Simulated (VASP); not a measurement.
## LaTl3: electric field gradients with PBEsol

LaTl3:

```
La Tl
1.0
     4.75101    0.00000    0.00000
     0.00000    4.75101    0.00000
     0.00000    0.00000    4.79900
La Tl
1 3
Cartesian
  0.0000 0.0000 0.0000
  0.0000 2.3755 2.3995
  2.3755 0.0000 2.3995
  2.3755 2.3755 0.0000
```

This cell differs from its parent crystal: equal xx and yy strain of -1 %.

```yaml
Program: VASP 6.6.1
Task: electric field gradients
Functional: PBEsol
Potentials_or_basis: VASP PAW PBE potentials, release 64 (La, Tl_d)
Cutoff: 520 eV
k_mesh: 8 × 8 × 8
Occupations: fermi-dirac, width 0.05 eV
Spin: no spin polarisation
Dipole_correction: no
Further_INCAR_settings: ALGO = Normal; EDIFF = 1e-08; NBANDS = 33
```

- Pressure: 0.9 GPa
- Band gap on the k mesh: zero (bands 25 and 26 overlap by 1.55 eV)
- Largest electric field gradient by atom: La +6.0; Tl +265.2, +268.0 (each value once) V/Å²

Stress tensor (GPa, compression positive):
```
1.01 0.00 0.00
0.00 1.01 0.00
0.00 0.00 0.60
```

Levels at points of the mesh, in eV from the Fermi level:
| k point | band 22 | band 23 | band 24 | band 25 | band 26 | band 27 | band 28 | band 29 |
| --- | --- | --- | --- | --- | --- | --- | --- | --- |
| (0.00, 0.00, 0.00) | -3.99 | -1.01 | -0.93 | -0.93 | 1.57 | 1.57 | 1.57 | 2.08 |
| (0.50, 0.00, 0.00) | -3.54 | -1.27 | -1.20 | -0.81 | 1.38 | 1.41 | 1.80 | 1.88 |
| (0.50, 0.50, 0.00) | -5.88 | -2.99 | -0.25 | -0.25 | 1.02 | 1.57 | 1.57 | 1.62 |
| (0.00, 0.00, 0.50) | -3.48 | -1.20 | -1.20 | -0.77 | 1.40 | 1.40 | 1.68 | 1.87 |
| (0.50, 0.00, 0.50) | -5.90 | -2.98 | -0.23 | -0.18 | 1.16 | 1.59 | 1.59 | 1.65 |
| (0.50, 0.50, 0.50) | -5.85 | -3.20 | -1.30 | -1.23 | -1.23 | 2.01 | 2.01 | 2.03 |

Electric field gradients, principal values (V/Å²):
```
atom     least    middle  greatest (by size)
1 La    -3.014    -3.014               6.027
2 Tl  -128.739  -136.476             265.214
3 Tl  -128.739  -136.476             265.214
4 Tl  -133.983  -133.983             267.967
```

It took 4.6 min on 1 thread of Intel(R) Xeon(R) Platinum 8259CL CPU @ 2.50GHz (Skylake/Cascade Lake), on a shared host, peak memory 0.38 GiB.

Caveat: the cell differs from its parent crystal (equal xx and yy strain of -1 %); without QUAD_EFG the Cq values of the log hold for a quadrupole moment of 1 mb, not for the nuclei; the PAW data sets were made with another functional, which shifts forces and pressure a little; spin-orbit coupling is left out, which moves the levels of the heavy elements.
